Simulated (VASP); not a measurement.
# CaC2 (R-3m) in VASP: notebook

CaC2 is run at these levels: r2SCAN; tasks: single point.

Program: VASP 6.6.1. These are calculated values, not measurements. Logs are shortened: lines on timing, memory, paths and dates and some standing lists are left out, and cuts for length are marked.

### 1 The cell of the first run

Symmetry: R-3m, No. 166, trigonal system. The conventional cell has a = 3.746 Å, b = 3.746 Å, c = 12.031 Å, α = 90.00°, β = 90.00°, γ = 120.00°. Ca (site symmetry -3m) has 12 C at 2.57 to 3.40 Å within 3.5 Å. Within 1.7 Å of C (site symmetry 3m) lie 1 C at 1.24 Å.

### 2 Single point, r2SCAN (biaxial strain in the a-b plane: -3.0 %, then relaxed in part)

POSCAR reads:

```
CaC2
1.0
    3.7456190773      0.0000000000      0.0000000000
   -1.8728095386      3.2438012738      0.0000000000
    0.0000000000      0.0000000000     12.0310560629
Ca C
3 6
Direct
    0.0000000000      0.0000000000      0.0000000000
    0.6666666667      0.3333333333      0.3333333333
    0.3333333333      0.6666666667      0.6666666667
    0.6666666667      0.3333333333      0.8849895381
    0.6666666667      0.3333333333      0.7816771286
    0.3333333333      0.6666666667      0.2183228714
    0.3333333333      0.6666666667      0.1150104619
    0.0000000000      0.0000000000      0.5516562048
    0.0000000000      0.0000000000      0.4483437952
```

INCAR.step1 reads:

```
SYSTEM = CaC2
ALGO = Normal
EDIFF = 1E-4
ENCUT = 520
GGA = PE
ISMEAR = 0
LASPH = .True.
LCHARG = .False.
LREAL = .False.
LWAVE = .True.
NBANDS = 37
NELM = 80
PREC = Accurate
SIGMA = 0.02
```

INCAR.step2 reads:

```
SYSTEM = CaC2
ALGO = Normal
EDIFF = 1E-7
ENCUT = 520
ISIF = 2
ISMEAR = 0
ISTART = 1
LASPH = .True.
LCHARG = .False.
LMIXTAU = .True.
LREAL = .False.
LWAVE = .False.
METAGGA = R2SCAN
NBANDS = 37
NELM = 80
PREC = Accurate
SIGMA = 0.02
```

KPOINTS reads:

```
k-points
0
Gamma
  9 9 2
  0 0 0
```

Potentials or basis: VASP PAW PBE potentials, release 64 (Ca_sv, C).

Launch:

```bash
$ cat potpaw_PBE.64/Ca_sv/POTCAR potpaw_PBE.64/C/POTCAR > POTCAR
$ cp INCAR.step1 INCAR
$ mpirun -np 1 vasp_std > vasp.out
$ cp INCAR.step2 INCAR
$ mpirun -np 1 vasp_std > vasp.out
```

OUTCAR:

```text
SYSTEM = CaC2
   EDIFF = 1E-7
   ENCUT = 520
   ISIF = 2
   ISMEAR = 0
   ISTART = 1
   LASPH = .True.
   LREAL = .False.
   METAGGA = R2SCAN
   NELM = 80
   PREC = Accurate

 ion  position               nearest neighbor table
   1  0.000  0.000  0.000-   4 2.57   7 2.57   7 2.57   4 2.57   4 2.57   7 2.57
   2  0.667  0.333  0.333-   6 2.57   9 2.57   6 2.57   9 2.57   9 2.57   6 2.57
   3  0.333  0.667  0.667-   5 2.57   8 2.57   5 2.57   8 2.57   8 2.57   5 2.57
   4  0.667  0.333  0.885-   5 1.24   1 2.57   1 2.57   1 2.57
   5  0.667  0.333  0.782-   4 1.24   3 2.57   3 2.57   3 2.57
   6  0.333  0.667  0.218-   7 1.24   2 2.57   2 2.57   2 2.57
   7  0.333  0.667  0.115-   6 1.24   1 2.57   1 2.57   1 2.57
   8  0.000  0.000  0.552-   9 1.24   3 2.57   3 2.57   3 2.57
   9  0.000  0.000  0.448-   8 1.24   2 2.57   2 2.57   2 2.57

  LATTYP: Found a hexagonal cell.
 ALAT       =     3.7456190773
 C/A-ratio  =     3.2120340629

  Lattice vectors:

 A1 = (   3.7456190773,   0.0000000000,   0.0000000000)
 A2 = (  -1.8728095386,   3.2438012738,   0.0000000000)
 A3 = (   0.0000000000,   0.0000000000,  12.0310560629)

Analysis of symmetry for initial positions (statically):
=====================================================================
 Subroutine PRICEL returns following result:

  LATTYP: Found a trigonal (rhomboedric) cell.
 ALAT       =     4.5562569528
 COS(alpha) =     0.6620901869

  Lattice vectors:

 A1 = (   0.0000000002,  -2.1625341826,   4.0103520206)
 A2 = (   1.8728095383,   1.0812670915,   4.0103520218)
 A3 = (  -1.8728095384,   1.0812670912,   4.0103520206)

   3 primitive cells build up your supercell.

 Routine SETGRP: Setting up the symmetry group for a
 hexagonal supercell.

 Subroutine GETGRP returns: Found 12 space group operations
 (whereof 12 operations were pure point group operations)
 out of a pool of 24 trial point group operations.

The static configuration has the point symmetry D_3d.

Analysis of symmetry for dynamics (positions and initial velocities):
=====================================================================
 Subroutine PRICEL returns following result:

  LATTYP: Found a trigonal (rhomboedric) cell.
 ALAT       =     4.5562569528
 COS(alpha) =     0.6620901869

  Lattice vectors:

 A1 = (   0.0000000002,  -2.1625341826,   4.0103520206)
[... 117 lines left out ...]
   IBRION =     -1    ionic relax: 0-MD 1-quasi-New 2-CG
   NFREE  =      0    steps in history (QN), initial steepest desc. (CG)
   ISIF   =      2    stress and relaxation
   ISYM   =      2    0-nonsym 1-usesym 2-fastsym
   POTIM  = 0.5000    time-step for ionic-motion
   TEBEG  =    0.0;   TEEND  =   0.0 temperature during run
   PSTRESS=    0.0 pullay stress
   NELECT =      54.0000    total number of electrons
   NUPDOWN=      -1.0000    fix difference up-down
   EMIN   =  10.00;   EMAX   =-10.00  energy-range for DOS
   EFERMI =   0.00;   METHOD = LEGACY
   ISMEAR =     0;   SIGMA  =   0.02  broadening in eV -4-tet -1-fermi 0-gaus
   EFERMI_NEDOS =   21; number of points for ismear=-14 and -15
   IALGO  =     38    algorithm
   IMIX   =      4    mixing-type and parameters
     AMIX     =   0.40;   BMIX     =  1.00
     AMIX_MAG =   1.60;   BMIX_MAG =  1.00
  volume/ion in A,a.u.               =      16.24       109.61
  Fermi-wavevector in a.u.,A,eV,Ry     =   1.174660  2.219786 18.773677  1.379826
  Thomas-Fermi vector in A             =   2.311054
   LORBIT       =      0    0 simple, 1 ext, 2 COOP (PROOUT), +10 PAW based schemes
   METAGGA = R2SCAN    functional components
   LHFCALC =     F    Hartree Fock is set to
   AEXX    =    0.0000 exact exchange contribution
   IVDW    =     0    specifies the selected vdW correction
   LEPSILON=     F    determine dielectric tensor
   LRPA    =     F    only Hartree local field effects (RPA)
 non-spin polarized calculation
 Gauss-broadening in eV      SIGMA  =   0.02
  energy-cutoff  :      520.00
  volume of cell :      146.18
 maximum number of plane-waves:      3960
 NGX is ok and might be reduce to    28
   NGX = 13   NGY = 13   NGZ = 45

 number of electron      53.9999997 magnetization

 Free energy of the ion-electron system (eV)
  ---------------------------------------------------
  ext. energy  EPLUGINS =         0.00000000
  ---------------------------------------------------
  free energy    TOTEN  =       -81.42870516 eV

  energy without entropy =      -81.42870516  energy(sigma->0) =      -81.42870516

 E-fermi :   1.0859     XC(G=0):  -9.7892

 val. band max:        0.8984358477   @ k =   0.0000   0.0000   0.5000
 cond. band min:       4.0418355598   @ k =   0.4444   0.0000   0.0000
 fundamental gap:      3.1433997121
 Fermi energy:         1.0859266110

 k-point     1 :       0.0000    0.0000    0.0000
  band No.  band energies     occupation
      1     -39.3554      2.00000
      2     -39.3539      2.00000
      3     -39.3539      2.00000
      4     -19.6103      2.00000
      5     -19.6103      2.00000
      6     -19.5548      2.00000
[... 949 lines left out ...]
     36       7.8827      0.00000
     37       8.3193      0.00000

------------------------ aborting loop because EDIFF is reached ----------------------------------------

  FORCE on cell =-STRESS in cart. coord.  units (eV):
  Direction    XX          YY          ZZ          XY          YZ          ZX
  --------------------------------------------------------------------------------------
  -------------------------------------------------------------------------------------
  Total        3.6182970      3.6182970      0.9036977      0.0000000      0.0000000     -0.0000000
  in kB       39.6582179     39.6582179      9.9049471      0.0000000      0.0000000     -0.0000000
  external PRESSURE =      29.7404610 kB  Pullay stress =       0.0000000 kB

 VOLUME and BASIS-vectors are now :
 -----------------------------------------------------------------------------
  energy-cutoff  :      520.00
  volume of cell :      146.18
      direct lattice vectors                 reciprocal lattice vectors
     3.745619077  0.000000000  0.000000000     0.266978563  0.154140145  0.000000000
    -1.872809539  3.243801274  0.000000000     0.000000000  0.308280291  0.000000000
     0.000000000  0.000000000 12.031056063     0.000000000  0.000000000  0.083118223

 POSITION                                       TOTAL-FORCE (eV/Angst)
 -----------------------------------------------------------------------------------
      0.00000      0.00000      0.00000        -0.000000      0.000000     -0.000000
      1.87281      1.08127      4.01035         0.000000      0.000000     -0.000000
     -0.00000      2.16253      8.02070        -0.000000      0.000000     -0.000000
      1.87281      1.08127     10.64736         0.000000     -0.000000      0.159509
      1.87281      1.08127      9.40440        -0.000000      0.000000     -0.159509
     -0.00000      2.16253      2.62665         0.000000      0.000000      0.159509
     -0.00000      2.16253      1.38370        -0.000000     -0.000000     -0.159509
      0.00000      0.00000      6.63701         0.000000     -0.000000      0.159509
      0.00000      0.00000      5.39405        -0.000000      0.000000     -0.159509
 -----------------------------------------------------------------------------------
    total drift:                               -0.000000      0.000000      0.000000

  FREE ENERGIE OF THE ION-ELECTRON SYSTEM (eV)
  ---------------------------------------------------
  free  energy   TOTEN  =       -81.4287051568 eV

  energy  without entropy=      -81.4287051568  energy(sigma->0) =      -81.42870516
```

Run time: 5.2 min. Hardware: 1 thread of Intel Xeon 6975P-C (Granite Rapids), shared host; peak memory 0.33 GiB.

Results:

* Free energy: -81.4287 eV
* Pressure: 3.0 GPa
* Largest force: 0.160 eV/Å
* Band gap on the k mesh: 3.14 eV

Forces in eV/Å, atoms in the order of the input:
```
Ca   0.000  0.000  0.000
Ca   0.000  0.000  0.000
Ca   0.000  0.000  0.000
C    0.000  0.000  0.160
C    0.000  0.000 -0.160
C    0.000  0.000  0.160
C    0.000  0.000 -0.160
C    0.000  0.000  0.160
C    0.000  0.000 -0.160
```

Stress tensor (GPa, compression positive):
```
3.97 0.00 0.00
0.00 3.97 0.00
0.00 0.00 0.99
```

Caveat: the cell differs from its parent crystal (biaxial strain in the a-b plane: -3.0 %, then relaxed in part); the PAW data sets were made with another functional, which shifts forces and pressure a little; an odd mesh through Γ misses points on the zone boundary, where band edges can lie.

### 3 Single point, r2SCAN (biaxial strain in the a-b plane: -1.5 %)

POSCAR reads:

```
CaC2
1.0
    3.8035410218      0.0000000000      0.0000000000
   -1.9017705109      3.2939631492      0.0000000000
    0.0000000000      0.0000000000     11.8879355039
Ca C
3 6
Direct
    0.0000000000      0.0000000000      0.0000000000
    0.6666666667      0.3333333333      0.3333333333
    0.3333333333      0.6666666667      0.6666666667
    0.6666666667      0.3333333333      0.8861923460
    0.6666666667      0.3333333333      0.7804743206
    0.3333333333      0.6666666667      0.2195256794
    0.3333333333      0.6666666667      0.1138076540
    0.0000000000      0.0000000000      0.5528590127
    0.0000000000      0.0000000000      0.4471409873
```

INCAR.step1 is that of step 2.

INCAR.step2 is that of step 2.

KPOINTS is that of step 2.

Potentials or basis: VASP PAW PBE potentials, release 64 (Ca_sv, C).

Launch:

```bash
$ cat potpaw_PBE.64/Ca_sv/POTCAR potpaw_PBE.64/C/POTCAR > POTCAR
$ cp INCAR.step1 INCAR
$ mpirun -np 1 vasp_std > vasp.out
$ cp INCAR.step2 INCAR
$ mpirun -np 1 vasp_std > vasp.out
```

Run time: 5 min. Hardware: 1 thread of Intel Xeon 6975P-C (Granite Rapids), shared host; peak memory 0.33 GiB.

It converged, with:

| Quantity | Value |
| --- | --- |
| Free energy | -81.4977 eV |
| Pressure | 0.6 GPa |
| Largest force | 0.882 eV/Å |
| Band gap on the k mesh | 3.11 eV |

Forces on the atoms (eV/Å):
```
Ca   0.000  0.000  0.000
Ca   0.000  0.000  0.000
Ca   0.000  0.000  0.000
C    0.000  0.000 -0.882
C    0.000  0.000  0.882
C    0.000  0.000 -0.882
C    0.000  0.000  0.882
C    0.000  0.000 -0.882
C    0.000  0.000  0.882
```

Stress tensor (GPa, compression positive):
```
 2.36  0.00  0.00
 0.00  2.36  0.00
 0.00  0.00 -2.84
```

Levels at points of the mesh, in eV from the valence-band top:
```tsv
k point	band 24	band 25	band 26	band 27	band 28	band 29	band 30	band 31
(0.00, 0.00, 0.00)	-0.61	-0.61	-0.47	-0.47	3.60	3.60	5.04	5.56
(0.00, 0.00, 0.50)	-0.82	-0.82	-0.82	0.00	4.18	4.18	4.18	4.18
```

Caveat: the cell differs from its parent crystal (biaxial strain in the a-b plane: -1.5 %); the PAW data sets were made with another functional, which shifts forces and pressure a little; an odd mesh through Γ misses points on the zone boundary, where band edges can lie.

### 4 Single point, r2SCAN (biaxial strain in the a-b plane: -1.5 %, then relaxed in part)

POSCAR reads:

```
CaC2
1.0
    3.8035410218      0.0000000000      0.0000000000
   -1.9017705109      3.2939631492      0.0000000000
    0.0000000000      0.0000000000     11.9070059091
Ca C
3 6
Direct
    0.0000000000      0.0000000000      0.0000000000
    0.6666666667      0.3333333333      0.3333333333
    0.3333333333      0.6666666667      0.6666666667
    0.6666666667      0.3333333333      0.8855824757
    0.6666666667      0.3333333333      0.7810841909
    0.3333333333      0.6666666667      0.2189158091
    0.3333333333      0.6666666667      0.1144175243
    0.0000000000      0.0000000000      0.5522491424
    0.0000000000      0.0000000000      0.4477508576
```

INCAR.step1 reads:

```
SYSTEM = CaC2
PREC = Accurate
ENCUT = 520
ISMEAR = 0
SIGMA = 0.02
LREAL = .False.
LASPH = .True.
NELM = 60
NBANDS = 37
GGA = PE
ALGO = Normal
EDIFF = 1E-4
LWAVE = .True.
LCHARG = .False.
```

INCAR.step2 reads:

```
SYSTEM = CaC2
PREC = Accurate
ENCUT = 520
EDIFF = 1E-6
ISMEAR = 0
SIGMA = 0.02
LREAL = .False.
LASPH = .True.
NELM = 60
ALGO = Normal
ISIF = 2
LWAVE = .False.
LCHARG = .False.
METAGGA = R2SCAN
LMIXTAU = .True.
NBANDS = 37
ISTART = 1
```

KPOINTS reads:

```
Automatic mesh
0
Gamma
  9 9 2
  0 0 0
```

Launch:

```bash
$ cat potpaw_PBE.64/Ca_sv/POTCAR potpaw_PBE.64/C/POTCAR > POTCAR
$ cp INCAR.step1 INCAR
$ mpirun -np 1 vasp_std > vasp.out
$ cp INCAR.step2 INCAR
$ mpirun -np 1 vasp_std > vasp.out
```

It took 4.6 min on 1 thread of Intel Xeon 6975P-C (Granite Rapids), shared host; peak memory 0.34 GiB.

Results (log left out):

| Property | Result |
| --- | --- |
| Free energy | -81.5123 eV |
| Pressure | 1.7 GPa |
| Largest force | 0.161 eV/Å |
| Band gap on the k mesh | 3.16 eV |

Forces on the atoms (eV/Å):
```
Ca   0.000  0.000  0.000
Ca   0.000  0.000  0.000
Ca   0.000  0.000  0.000
C    0.000  0.000  0.161
C    0.000  0.000 -0.161
C    0.000  0.000  0.161
C    0.000  0.000 -0.161
C    0.000  0.000  0.161
C    0.000  0.000 -0.161
```

Stress tensor (GPa, compression positive):
```
2.05 0.00 0.00
0.00 2.05 0.00
0.00 0.00 0.95
```

Levels at points of the mesh, in eV from the valence-band top:
| k point | band 23 | band 24 | band 25 | band 26 | band 27 | band 28 | band 29 | band 30 | band 31 | band 32 |
| --- | --- | --- | --- | --- | --- | --- | --- | --- | --- | --- |
| (0.00, 0.00, 0.00) | -1.17 | -0.62 | -0.62 | -0.46 | -0.46 | 3.70 | 3.70 | 5.06 | 5.63 | 5.63 |
| (0.00, 0.00, 0.50) | -0.83 | -0.83 | -0.83 | -0.83 | 0.00 | 4.27 | 4.27 | 4.27 | 4.27 | 5.21 |

Caveat: the cell differs from its parent crystal (biaxial strain in the a-b plane: -1.5 %, then relaxed in part); the PAW data sets were made with another functional, which shifts forces and pressure a little; an odd mesh through Γ misses points on the zone boundary, where band edges can lie.

### 5 Single point, r2SCAN

This run uses another cell than the first one, of 16.90 Å³/atom.

POSCAR reads:

```
CaC2
1.0
    3.8614629663      0.0000000000      0.0000000000
   -1.9307314831      3.3441250246      0.0000000000
    0.0000000000      0.0000000000     11.7818984181
Ca C
3 6
Direct
    0.0000000000      0.0000000000      0.0000000000
    0.6666666667      0.3333333333      0.3333333333
    0.3333333333      0.6666666667      0.6666666667
    0.6666666667      0.3333333333      0.8861923460
    0.6666666667      0.3333333333      0.7804743206
    0.3333333333      0.6666666667      0.2195256794
    0.3333333333      0.6666666667      0.1138076540
    0.0000000000      0.0000000000      0.5528590127
    0.0000000000      0.0000000000      0.4471409873
```

INCAR.step1 reads:

```
PREC = Accurate
ENCUT = 520
ISMEAR = 0
SIGMA = 0.02
LREAL = F
LASPH = T
NELM = 100
NBANDS = 37
GGA = PE
ALGO = Normal
EDIFF = 1E-4
LWAVE = T
LCHARG = F
```

INCAR.step2 reads:

```
PREC = Accurate
ENCUT = 520
EDIFF = 1E-6
ISMEAR = 0
SIGMA = 0.02
LREAL = F
LASPH = T
NELM = 100
ALGO = Normal
ISIF = 2
LWAVE = F
LCHARG = T
METAGGA = R2SCAN
LMIXTAU = T
LELF = T
LVHAR = T
NBANDS = 37
ISTART = 1
```

KPOINTS reads:

```
Automatic mesh
0
Gamma
  9 9 2
```

Launch:

```bash
$ cat potpaw_PBE.64/Ca_sv/POTCAR potpaw_PBE.64/C/POTCAR > POTCAR
$ cp INCAR.step1 INCAR
$ mpirun -np 1 vasp_std > vasp.out
$ cp INCAR.step2 INCAR
$ mpirun -np 1 vasp_std > vasp.out
```

Run time: 6.8 min. Hardware: 1 thread of Intel Xeon Platinum 8488C (Sapphire Rapids), shared host; peak memory 0.36 GiB.

It converged, with:

| Property | Result |
| --- | --- |
| Free energy | -81.5446 eV |
| Pressure | 0.5 GPa |
| Largest force | 0.160 eV/Å |
| Band gap on the k mesh | 3.17 eV |

Forces on the atoms (eV/Å):
```
Ca   0.000  0.000  0.000
Ca   0.000  0.000  0.000
Ca   0.000  0.000  0.000
C    0.000  0.000  0.160
C    0.000  0.000 -0.160
C    0.000  0.000  0.160
C    0.000  0.000 -0.160
C    0.000  0.000  0.160
C    0.000  0.000 -0.160
```

Stress tensor (GPa, compression positive):
```
0.31 0.00 0.00
0.00 0.31 0.00
0.00 0.00 0.93
```

Levels at points of the mesh, in eV from the valence-band top:
```
           k point  band 25  band 26  band 27  band 28  band 29  band 30
(0.00, 0.00, 0.00)    -0.75    -0.47    -0.47     3.59     3.59     4.89
(0.00, 0.00, 0.50)    -0.96    -0.96     0.00     4.16     4.16     4.16
```

Caveat: the PAW data sets were made with another functional, which shifts forces and pressure a little; an odd mesh through Γ misses points on the zone boundary, where band edges can lie.

[end of part 1 of 2]
